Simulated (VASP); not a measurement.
**KScSe2 with PBE: from relaxation to properties**

What structure does KScSe2 take at this level, and what are its properties? The steps: rough relaxation of the start cell, relaxing cell and atoms (PBE), single point with fields (PBE), bands along the symmetry lines (PBE), total and projected DOS (PBE), band structure (TB-mBJ) and band structure (HSE06). The cell is invented: it takes the structure of a Materials Project entry for ScAgSe2 (space group 164 there), with some of its atoms replaced by other elements, volume scaled by an estimate. It may not be a known or stable phase.

Method: PBE; plane waves and PAW (Se, Sc_sv, K_sv), in the first sound run; inputs show where later runs differ, in VASP 6.6.1.

Report form: the programs' logs are mostly left out.

### 1. The structure

Before any relaxation, the start is as follows. Symmetry: P-3m1, No. 164, trigonal system. The conventional cell has a = 4.144 Å, b = 4.144 Å, c = 7.014 Å, α = 90.00°, β = 90.00°, γ = 120.00°. Nearest to Se lie 3 Sc at 2.89 Å and 3 K at 3.04 Å. Nearest to Sc lie 6 Se at 2.89 Å. Nearest to K lie 6 Se at 3.04 Å. It derives from ScAgSe2. it takes the structure of a Materials Project entry for ScAgSe2 (space group 164 there), with some of its atoms replaced by other elements, volume scaled by an estimate. Farther neighbours and most contacts between anions are not listed.

Coordinates:

```
Se Sc K
1.0
     4.14379    0.00000    0.00000
    -2.07190    3.58863    0.00000
     0.00000    0.00000    7.01358
Se Sc K
2 1 1
Direct
  0.33333 0.66667 0.23212
  0.66667 0.33333 0.76788
  0.00000 0.00000 0.00000
  0.00000 0.00000 0.50000
```

### 2. Rough relaxation of the start cell

The start is only an estimate, so a cheap relaxation brings it near a minimum before any careful run. PBE, the usual starting point, adds the gradient of the density.

The input, INCAR:

```
SYSTEM = KScSe2
PREC = Normal
ENCUT = 400
EDIFF = 1E-05
NELM = 60
ISMEAR = -1
SIGMA = 0.05
LREAL = .FALSE.
ALGO = Fast
GGA = PE
NBANDS = 22
LORBIT = 11
LWAVE = .FALSE.
LCHARG = .FALSE.
KPAR = 2
IBRION = 2
NSW = 40
ISIF = 3
EDIFFG = -0.04
```

The input, POSCAR:

```
KScSe2
1.0
    4.1437900000      0.0000000000      0.0000000000
   -2.0718950000      3.5886270000      0.0000000000
    0.0000000000      0.0000000000      7.0135810000
Se Sc K
2 1 1
Direct
    0.3333333300      0.6666666700      0.2321215300
    0.6666666700      0.3333333300      0.7678784700
    0.0000000000      0.0000000000      0.0000000000
    0.0000000000      0.0000000000      0.5000000000
```

The input, KPOINTS:

```
Automatic mesh
0
Gamma
5 5 3
0 0 0
```

PAW data sets: Se, Sc_sv and K_sv (PBE family, release 64).

The run is started by

```console
$ mpirun -np 2 vasp_std
```

Run time: 48 s. Hardware: 2 MPI ranks of AMD EPYC 7R43, shared host; peak memory 0.24 GiB; 94 s of CPU time.

The gap is read on the k-mesh alone, so it is an upper bound where the band edges lie off the mesh. This relaxation is a rough one on cheap settings, only to bring the start near its minimum. The run keeps the 12 symmetry operations of its start, so it cannot find a distortion of lower symmetry.

The steps of the relaxation:

```csv
step,energy less that of the first step (eV),largest force (eV/Å),pressure (GPa),volume (Å³)
1,0.0000,1.8570,-0.34,104.30
2,-0.3980,1.2736,0.31,103.38
3,-0.6781,0.2702,2.12,101.86
4,-0.6870,0.0450,2.83,101.39
5,-0.7249,0.1274,-1.12,110.23
6,-0.7366,0.0645,0.04,107.19
7,-0.7382,0.0343,0.01,107.43
```

```csv
"conventional cell, symmetrised",before,after,change
a (Å),4.144,3.992,-3.7 %
b (Å),4.144,3.992,-3.7 %
c (Å),7.014,7.783,+11.0 %
volume (Å³/atom),26.07,26.86,+3.0 %
```

The atoms that moved most (Å, as changes of fractional coordinates times the final cell):

```csv
atom,dx,dy,dz,length
Se2,0.000,0.000,0.296,0.296
Se1,0.000,0.000,-0.296,0.296
```

The relaxed structure:

```xyz
4
Lattice="3.9923 0.0000 0.0000 -1.9961 3.4574 0.0000 0.0000 0.0000 7.7830" Properties=species:S:1:pos:R:3 pbc="T T T"
Se    0.0000    2.3049    1.5107
Se    1.9961    1.1525    6.2723
Sc    0.0000    0.0000    0.0000
K     0.0000    0.0000    3.8915
```

A gap read on the k-mesh alone can miss the band edges.

This step gave:

| Item | Value |
| --- | --- |
| electrons | 32 |
| bands | 22 |
| irreducible k-points | 12 |
| symmetry operations | 12 |
| free energy (TOTEN) | -20.67 eV |
| Fermi energy | 2.820 eV |
| pressure | 0.01092 GPa |
| metallic | no |
| valence top at k | 0, 0, 0 |
| conduction bottom at k | 0.4, 0, 0 |
| least direct gap at k | 0, 0, 0 |
| SCF cycles over all ionic steps | 99 |
| gap on the k-mesh | 1.448 eV |
| least direct gap on the k-mesh | 1.772 eV |

It ends with a largest force of 0.034 eV/Å and a pressure of 0.01 GPa.

### 3. Relaxing cell and atoms (PBE)

Properties are meant for the cell that this level of theory prefers, so cell and atoms are relaxed first (ISIF = 3) until forces and stress are small; EDIFFG sets the threshold.

The input, INCAR:

```
SYSTEM = KScSe2
PREC = Accurate
ENCUT = 400
EDIFF = 1E-06
NELM = 100
ISMEAR = -1
SIGMA = 0.05
LREAL = .FALSE.
ALGO = Normal
GGA = PE
NBANDS = 22
LORBIT = 11
LWAVE = .FALSE.
LCHARG = .FALSE.
KPAR = 2
IBRION = 2
NSW = 60
ISIF = 3
EDIFFG = -0.01
```

The input, POSCAR:

```
KScSe2
1.0
    3.9922854178      0.0000000000      0.0000000000
   -1.9961427089      3.4574202301      0.0000000000
    0.0000000000      0.0000000000      7.7829970613
Se Sc K
2 1 1
Direct
    0.3333333300      0.6666666700      0.1941060751
    0.6666666700      0.3333333300      0.8058939249
    0.0000000000      0.0000000000      0.0000000000
    0.0000000000      0.0000000000      0.5000000000
```

The input, KPOINTS:

```
Automatic mesh
0
Gamma
8 8 4
0 0 0
```

The run is started by

```console
$ mpirun -np 2 vasp_std
```

It took 1.8 min on 2 MPI ranks; peak memory 0.39 GiB.

Little changed from the start: no atom moved by 0.005 Å and no cell edge by 0.1 %.

Numbers from this step:

| Item | Value |
| --- | --- |
| irreducible k-points | 35 |
| free energy (TOTEN) | -20.69 eV |
| Fermi energy | 2.804 eV |
| pressure | 0.02869 GPa |
| conduction bottom at k | 0.5, 0, 0 |
| SCF cycles over all ionic steps | 29 |
| gap on the k-mesh | 1.406 eV |
| least direct gap on the k-mesh | 1.789 eV |

It ends with a largest force of 0.003 eV/Å and a pressure of 0.03 GPa.

### 4. Single point with fields (PBE)

A single point on the relaxed cell gives a clean self-consistent state, with density, ELF and potential written out.

Edit INCAR of step 3 so:

```diff
@@ -13,7 +13,5 @@
 LWAVE = .FALSE.
-LCHARG = .FALSE.
-KPAR = 2
-IBRION = 2
-NSW = 60
-ISIF = 3
-EDIFFG = -0.01
+LCHARG = .TRUE.
+ISIF = 2
+LELF = .TRUE.
+LVHAR = .TRUE.
```

The input, POSCAR:

```
KScSe2
1.0
    3.9936107685      0.0000000000      0.0000000000
   -1.9968053843      3.4585680172      0.0000000000
    0.0000000000      0.0000000000      7.7827775027
Se Sc K
2 1 1
Direct
    0.3333333300      0.6666666700      0.1935507779
    0.6666666700      0.3333333300      0.8064492221
    0.0000000000      0.0000000000      0.0000000000
    0.0000000000      0.0000000000      0.5000000000
```

KPOINTS is that of step 3.

The run is started by

```console
$ mpirun -np 2 vasp_std
```

Elapsed: 70 s, on 2 MPI ranks; peak memory 0.31 GiB; 2.3 min of CPU time.

This step gave:

```
SCF cycles        : 15
pressure          : 0.02483 GPa
gap on the k-mesh : 1.407 eV
```

Valence electrons inside each PAW sphere by angular momentum. Sphere charges, by row:

```csv
atom,s (e),p (e),d (e),tot (e)
Se1,1.438,2.456,0.011,3.905
Se2,1.438,2.456,0.011,3.905
Sc3,2.182,6.141,0.928,9.251
K4,1.962,5.579,0.035,7.576
```

Valence density in the ac plane at fractional y = 0.000, with atoms of Sc and K within 0.2 Å of it. It is the smooth field of the valence electrons, not physical close to the nuclei.

Ten steps, logarithmic in the rise over the least value, from '0' (0.02 × 1e0 e/Å³) to '9' (9.25 × 1e0 e/Å³), each cell a mean:
```
98642111112479
77522122212357
43222222222233
11112223222111
00112233222110
00011222221100
00011122211000
10000111110001
33210000000123
65421000001346
87641000002467
88642000012578
87642000002578
76531000001356
44210000001234
11100011100011
00001111111000
00011222221100
00112223221100
11112233222111
22212222222122
65422222222246
98632111112478
99742111112589
```
Columns run along a (4.0 Å), rows up along c (7.8 Å). Atoms in or near the plane, at fractional coordinates: Sc at (0.00, 0.00), K at (0.00, 0.50).

ELF in the ac plane at fractional y = 0.000, with atoms of Sc and K within 0.2 Å of it. It is the smooth field of the valence electrons, not physical close to the nuclei.

Ten even steps from '0' (0.01) to '9' (0.85), each cell a mean:
```
99730122211489
87511456531267
32114788863113
00147889886300
00257899987410
00247888886310
00025788864100
00002567641000
65300134200146
99840001001589
78983000004898
47994000016996
68984000015997
99961000002799
87510023100267
22001356520012
00014678763100
00136888875310
00257899887410
00147899986310
11126888875201
76312567652146
99721233311489
99830111101589
```
Columns run along a (4.0 Å), rows up along c (7.8 Å). Atoms in or near the plane, at fractional coordinates: Sc at (0.00, 0.00), K at (0.00, 0.50).

Electrostatic potential energy in the ac plane at fractional y = 0.000, with atoms of Sc and K within 0.2 Å of it. With pseudopotentials it is smooth inside the atoms' cores, unlike the true potential.

Ten even steps from '_' (-26 eV) to '@' (3 eV), each cell a mean:
```
____..==##@@@@@@@@%%**--____
__..--**%%@@@@@@@@@@##++::..
--==**%%%%@@@@@@@@@@%%##++==
####%%@@@@@@%%%%%%@@@@@@%%##
@@@@@@@@@@@@%%%%%%@@@@@@@@@@
@@@@@@@@@@@@@@%%@@@@@@@@@@@@
@@@@@@@@@@@@@@@@@@@@@@@@@@@@
@@@@@@@@@@@@@@@@@@@@@@@@@@@@
####%%%%@@@@@@@@@@@@@@%%####
==++**##%%@@@@@@@@@@%%##**++
::--++**%%@@@@@@@@%%##**==--
..::==**##@@@@@@@@%%##++--::
::::==**%%@@@@@@@@%%##++--::
====++##%%@@@@@@@@@@%%**++==
****##%%@@@@@@@@@@@@@@%%##**
%%%%@@@@@@@@@@@@@@@@@@@@%%%%
@@@@@@@@@@@@@@@@@@@@@@@@@@@@
@@@@@@@@@@@@@@@@@@@@@@@@@@@@
@@@@@@@@@@@@%%%%%%@@@@@@@@@@
%%%%@@@@@@@@%%%%%%@@@@@@%%%%
++**##%%@@@@@@@@@@@@@@%%##**
..::==##%%@@@@@@@@@@%%**--::
____..++##@@@@@@@@%%##==..__
______==##@@@@@@@@%%**::____
```
Columns run along a (4.0 Å; values clipped at the 3rd and 97th percentile), rows up along c (7.8 Å). Atoms in or near the plane, at fractional coordinates: Sc at (0.00, 0.00), K at (0.00, 0.50).

In this run the pressure is 0.02 GPa, small enough to go on.

### 5. Bands along the symmetry lines (PBE)

The mesh alone shows little of the dispersion and can miss band extrema, so KPOINTS_OPT adds a path through the symmetry points after the self-consistent cycle.

The input, INCAR:

```
SYSTEM = KScSe2
PREC = Accurate
ENCUT = 400
EDIFF = 1E-06
NELM = 100
ISMEAR = -1
SIGMA = 0.05
LREAL = .FALSE.
ALGO = Normal
GGA = PE
NBANDS = 30
LORBIT = 11
LWAVE = .FALSE.
LCHARG = .FALSE.
KPAR = 2
```

POSCAR is that of step 4.

KPOINTS is that of step 4.

The input, KPOINTS_OPT:

```
Line mode
16
Line-mode
Reciprocal
  0.00000000   0.00000000   0.00000000 GAMMA
  0.50000000   0.00000000   0.00000000 M

  0.50000000   0.00000000   0.00000000 M
  0.33333333   0.33333333   0.00000000 K

  0.33333333   0.33333333   0.00000000 K
  0.00000000   0.00000000   0.00000000 GAMMA

  0.00000000   0.00000000   0.00000000 GAMMA
  0.00000000   0.00000000   0.50000000 A

  0.00000000   0.00000000   0.50000000 A
  0.50000000   0.00000000   0.50000000 L

  0.50000000   0.00000000   0.50000000 L
  0.33333333   0.33333333   0.50000000 H

  0.33333333   0.33333333   0.50000000 H
  0.00000000   0.00000000   0.50000000 A

  0.50000000   0.00000000   0.50000000 L
  0.50000000   0.00000000   0.00000000 M

  0.33333333   0.33333333   0.00000000 K
  0.33333333   0.33333333   0.50000000 H
```

The run is started by

```console
$ mpirun -np 2 vasp_std
```

Wall time 3.5 min (2 MPI ranks); peak memory 0.5 GiB; 6.9 min of CPU time.

Spin-orbit coupling is off here; it would split degenerate levels, and it lifts a valence top of Se p states by about 0.1 eV.

This step gave:

| Property | Result |
| --- | --- |
| bands | 30 |
| pressure | 0.02300 GPa |
| least gap on mesh and path | 1.406 eV |
| least direct gap on mesh and path | 1.789 eV |

The electronic bands at the labelled points (eV, zero at the valence-band top; v1 is the highest filled band, c1 the lowest empty one):

```csv
point,v4,v3,v2,v1,c1,c2,c3,c4
Γ,-1.67,-0.63,0.00,0.00,1.79,1.93,1.93,3.01
0.47 of the way,-1.89,-1.61,-0.68,-0.66,1.71,2.37,2.49,3.30
M,-1.90,-1.60,-1.50,-1.12,1.41,2.69,2.78,3.50
0.53 of the way,-2.16,-1.71,-1.59,-1.52,1.90,2.68,2.68,3.45
K,-2.87,-1.68,-1.63,-1.63,2.16,2.64,2.64,3.41
0.53 of the way,-2.12,-1.69,-1.00,-0.76,1.94,2.32,2.62,3.24
Γ,-1.67,-0.63,0.00,0.00,1.79,1.93,1.93,3.01
0.47 of the way,-1.65,-1.06,-0.04,-0.04,1.93,1.93,2.03,3.36
A,-1.63,-1.57,-0.09,-0.09,1.94,1.94,2.23,3.92
0.53 of the way,-1.86,-1.57,-0.88,-0.81,1.66,2.53,2.63,3.02
L,-1.66,-1.58,-1.54,-1.19,1.50,2.70,2.78,4.00
0.47 of the way,-1.93,-1.76,-1.57,-1.54,1.87,2.67,2.70,3.44
H,-2.84,-1.94,-1.65,-1.65,2.23,2.61,2.61,3.53
0.47 of the way,-1.95,-1.73,-1.25,-0.87,2.06,2.17,2.80,3.27
A,-1.63,-1.57,-0.09,-0.09,1.94,1.94,2.23,3.92
jump to L,-1.66,-1.58,-1.54,-1.19,1.50,2.70,2.78,4.00
0.53 of the way,-1.79,-1.57,-1.53,-1.15,1.45,2.70,2.78,3.64
M,-1.90,-1.60,-1.50,-1.12,1.41,2.69,2.78,3.50
jump to K,-2.87,-1.68,-1.63,-1.63,2.16,2.64,2.64,3.41
0.53 of the way,-2.85,-1.81,-1.64,-1.64,2.20,2.63,2.63,3.47
H,-2.84,-1.94,-1.65,-1.65,2.23,2.61,2.61,3.53
```

Of the projections kept (Se, Sc, K), the largest for each band there; the rest of the weight can lie on other orbitals:

```csv
point,v4,v3,v2,v1,c1,c2,c3,c4
Γ,Se 0.62,Se 0.95,Se 0.97,Se 0.97,Sc 0.88,Sc 0.97,Sc 0.97,Sc 0.45
M,Se 0.71,Se 0.65,Se 0.90,Se 0.91,Sc 0.89,Sc 1.00,Sc 0.97,Sc 0.75
K,Se 0.79,Se 0.87,Se 0.75,Se 0.75,Sc 0.96,Sc 0.92,Sc 0.92,Sc 0.87
Γ,Se 0.62,Se 0.95,Se 0.97,Se 0.97,Sc 0.88,Sc 0.97,Sc 0.97,Sc 0.45
A,Se 0.61,Se 0.92,Se 0.96,Se 0.96,Sc 0.97,Sc 0.97,Sc 0.91,K 0.50
L,Se 0.70,Se 0.91,Se 0.65,Se 0.91,Sc 0.90,Sc 1.00,Sc 0.97,Sc 0.79
```

The path finds the gap of the mesh within 0.02 eV, so the mesh comes close to both band edges.

### 6. Total and projected DOS (PBE)

A density of states needs more k-points than a total energy; ISMEAR = -5 takes tetrahedra, and LORBIT projects the states on the PAW spheres. The mesh is finer than in the run before.

Edit INCAR of step 5 so:

```diff
@@ -5,3 +5,3 @@
 NELM = 100
-ISMEAR = -1
+ISMEAR = -5
 SIGMA = 0.05
@@ -15 +15,2 @@
 KPAR = 2
+NEDOS = 2001
```

POSCAR is that of step 5.

The input, KPOINTS:

```
Automatic mesh
0
Gamma
11 11 5
0 0 0
```

The run is started by

```console
$ mpirun -np 2 vasp_std
```

Elapsed: 1.8 min, on 2 MPI ranks; peak memory 0.52 GiB; 3.6 min of CPU time.

Numbers from this step:

| Quantity | Value |
| --- | --- |
| irreducible k-points | 68 |
| Fermi energy | 2.152 eV |
| pressure | 0.02119 GPa |
| conduction bottom at k | 0.4545, 0, 0 |
| gap on the k-mesh | 1.420 eV |
| least direct gap on the k-mesh | 1.790 eV |

The density of states has structure finer than the step of the table below, so its rows give means over 1 eV, whole bins alone (the curve runs from -12 to 5.06 eV). Peaks (eV: height): total -11.5: 25.8, -1.6: 16.9, 2.7: 14.5, 3.8: 7.87; Sc d 1.9: 3.37, 2.7: 11.7, 3.4: 3.66, 3.8: 4.91; Se p -2.9: 2.58, -1.6: 6.95, -0.9: 2.30; K d -1.6: 0.0396, 3.4: 0.133, 3.8: 0.145, 4.8: 0.314; Se s -11.5: 18.2.

States under -12.0 eV and over 5.1 eV are left out; flat bands give spikes narrower than the energy grid, so sums over such rows miss the true count of states. Table of density of states by energy, zero at the valence-band top; means over each step; values in states/eV/cell:

```csv
energy (eV),total,Sc d,Se p,K d,Se s
-11,1.32,0.0130,5.8e-4,2.4e-4,0.927
-10,0,0,0,0,0
-9,0,0,0,0,0
-8,0,0,0,0,0
-7,0,0,0,0,0
-6,0,0,0,0,0
-5,0,0,0,0,0
-4,0.264,0.0101,0.0870,5.1e-4,0.00138
-3,3.32,0.140,1.17,0.00534,0.0321
-2,4.51,0.552,1.83,0.0115,0.00724
-1,3.45,0.178,1.61,0.0156,0.00690
0,0.282,0.0109,0.150,8.7e-4,4.4e-4
1,0.0495,0.0295,0.00180,3.6e-4,7.9e-5
2,3.21,2.13,0.125,0.0164,0.00558
3,4.14,2.83,0.152,0.0399,0.0505
4,3.07,1.55,0.271,0.110,0.0613
```

The gap on this mesh is 1.42 eV. In the top eV of the valence band the largest shares in the PAW spheres are Se p 49 %. The rest lies in smaller channels or between the spheres.

### 7. Band structure (TB-mBJ)

This step: TB-mBJ; plane waves and PAW (Se, Sc_sv, K_sv); invented cell (VASP 6.6.1).

The mesh alone shows little of the dispersion and can miss band extrema, so KPOINTS_OPT adds a path through the symmetry points after the self-consistent cycle. TB-mBJ is a local potential fitted to gaps: it costs far less than a hybrid but gives no energy.

The input, INCAR:

```
SYSTEM = KScSe2
PREC = Accurate
ENCUT = 400
EDIFF = 1E-06
NELM = 150
ISMEAR = -1
SIGMA = 0.05
LREAL = .FALSE.
ALGO = Normal
METAGGA = MBJ
LASPH = .TRUE.
NBANDS = 30
LORBIT = 11
LWAVE = .FALSE.
LCHARG = .FALSE.
KPAR = 2
```

POSCAR is that of step 6.

The input, KPOINTS:

```
Automatic mesh
0
Gamma
8 8 4
0 0 0
```

KPOINTS_OPT is that of step 5.

The run is started by

```console
$ mpirun -np 2 vasp_std
```

Wall time 7.4 min (2 MPI ranks); peak memory 0.52 GiB.

This functional is a potential without an energy, so its energies, forces and stress mean nothing and are not read. The PAW data sets were made with PBE, which is usual practice but a small mismatch for other functionals.

This step gave:

```yaml
scf_cycles: 68
irreducible_k_points: 35
fermi_energy: 3.241 eV
least_gap_on_mesh_and_path: 2.167 eV
least_direct_gap_on_mesh_and_path: 2.606 eV
conduction_bottom_at_k: 0.5, 0, 0
```

Electronic bands along the path, in eV, zero at the valence-band top; v1 is the highest filled band, c1 the lowest empty one:

```csv
point,v4,v3,v2,v1,c1,c2,c3,c4
Γ,-1.59,-0.57,0.00,0.00,2.61,2.61,2.73,3.96
0.47 of the way,-1.63,-1.55,-0.61,-0.57,2.46,3.17,3.20,3.64
M,-1.73,-1.52,-1.33,-1.02,2.17,3.30,3.47,4.07
0.53 of the way,-1.91,-1.61,-1.48,-1.36,2.62,3.27,3.37,3.82
K,-2.56,-1.52,-1.52,-1.51,2.92,3.31,3.31,3.74
0.53 of the way,-1.86,-1.57,-0.88,-0.68,2.74,2.97,3.39,3.54
Γ,-1.59,-0.57,0.00,0.00,2.61,2.61,2.73,3.96
0.47 of the way,-1.58,-0.83,-0.03,-0.03,2.61,2.61,2.85,4.02
A,-1.56,-1.17,-0.07,-0.07,2.62,2.62,2.98,4.11
0.53 of the way,-1.65,-1.51,-0.73,-0.71,2.43,3.23,3.31,3.52
L,-1.54,-1.48,-1.42,-1.08,2.25,3.32,3.48,4.16
0.47 of the way,-1.71,-1.66,-1.45,-1.41,2.60,3.26,3.40,3.84
H,-2.53,-1.71,-1.56,-1.56,2.98,3.32,3.32,3.74
0.47 of the way,-1.78,-1.58,-1.11,-0.75,2.80,2.93,3.37,3.64
A,-1.56,-1.17,-0.07,-0.07,2.62,2.62,2.98,4.11
jump to L,-1.54,-1.48,-1.42,-1.08,2.25,3.32,3.48,4.16
0.53 of the way,-1.64,-1.51,-1.37,-1.05,2.20,3.31,3.47,4.12
M,-1.73,-1.52,-1.33,-1.02,2.17,3.30,3.47,4.07
jump to K,-2.56,-1.52,-1.52,-1.51,2.92,3.31,3.31,3.74
0.53 of the way,-2.54,-1.61,-1.54,-1.54,2.96,3.31,3.31,3.74
H,-2.53,-1.71,-1.56,-1.56,2.98,3.32,3.32,3.74
```

Of the projections kept (Se, Sc, K), the largest for each band there; the rest of the weight can lie on other orbitals:

```csv
point,v4,v3,v2,v1,c1,c2,c3,c4
Γ,Se 0.64,Se 0.96,Se 0.97,Se 0.97,Sc 0.97,Sc 0.97,Sc 0.91,Sc 0.73
M,Se 0.74,Se 0.67,Se 0.93,Se 0.93,Sc 0.91,Sc 0.97,Sc 0.97,Sc 0.85
K,Se 0.83,Se 0.76,Se 0.76,Se 0.90,Sc 0.96,Sc 0.93,Sc 0.93,Sc 0.87
Γ,Se 0.64,Se 0.96,Se 0.97,Se 0.97,Sc 0.97,Sc 0.97,Sc 0.91,Sc 0.73
A,Se 0.63,Se 0.95,Se 0.96,Se 0.96,Sc 0.98,Sc 0.98,Sc 0.92,Sc 0.73
L,Se 0.73,Se 0.66,Se 0.93,Se 0.93,Sc 0.92,Sc 0.98,Sc 0.98,Sc 0.81
```

The gap moves by +0.76 eV against PBE.

### 8. Starting orbitals for the hybrid

This step: PBE; plane waves and PAW (Se, Sc_sv, K_sv); invented cell (VASP 6.6.1).

A hybrid converges badly from random orbitals, so a cheap semilocal run writes a WAVECAR on the same mesh first.

The input, INCAR:

```
SYSTEM = KScSe2
PREC = Accurate
ENCUT = 400
EDIFF = 1E-05
NELM = 100
ISMEAR = -1
SIGMA = 0.05
LREAL = .FALSE.
ALGO = Normal
GGA = PE
NBANDS = 22
LORBIT = 11
LWAVE = .TRUE.
LCHARG = .FALSE.
KPAR = 2
```

POSCAR is that of step 7.

The input, KPOINTS:

```
Automatic mesh
0
Gamma
4 4 2
0 0 0
```

The run is started by

```console
$ mpirun -np 2 vasp_std
```

Run time: 13 s. Hardware: 2 MPI ranks; peak memory 0.34 GiB.

This step gave:

| Quantity | Value |
| --- | --- |
| SCF cycles | 14 |
| bands | 22 |
| irreducible k-points | 8 |
| free energy (TOTEN) | -20.65 eV |
| Fermi energy | 2.814 eV |
| pressure | 0.1564 GPa |
| gap on the k-mesh | 1.384 eV |
| least direct gap on the k-mesh | 1.766 eV |

The run ends at a pressure of 0.16 GPa, with forces up to 0.0042 eV/Å.

(Continued in part 2 of 2.)

[Lines on the potential files, build, host, timing and source positions are cut from VASP's logs without a mark.]

[Logs are printed without paths, hosts, clocks, repeated set-up lines and the standing remarks that a program may print on its own settings, such as how far it seeks lower states.]

[Hosts, paths, dates, database ids (printed as entryN), source tags and the programs' standing remarks are cut or masked in the printed files.]

[A measured line is paired with the nearest computed mode of its activity, which favours agreement.]

[In band tables of VASP the shares of atoms and orbitals are scaled to a sum of 1 inside the atoms' spheres.]
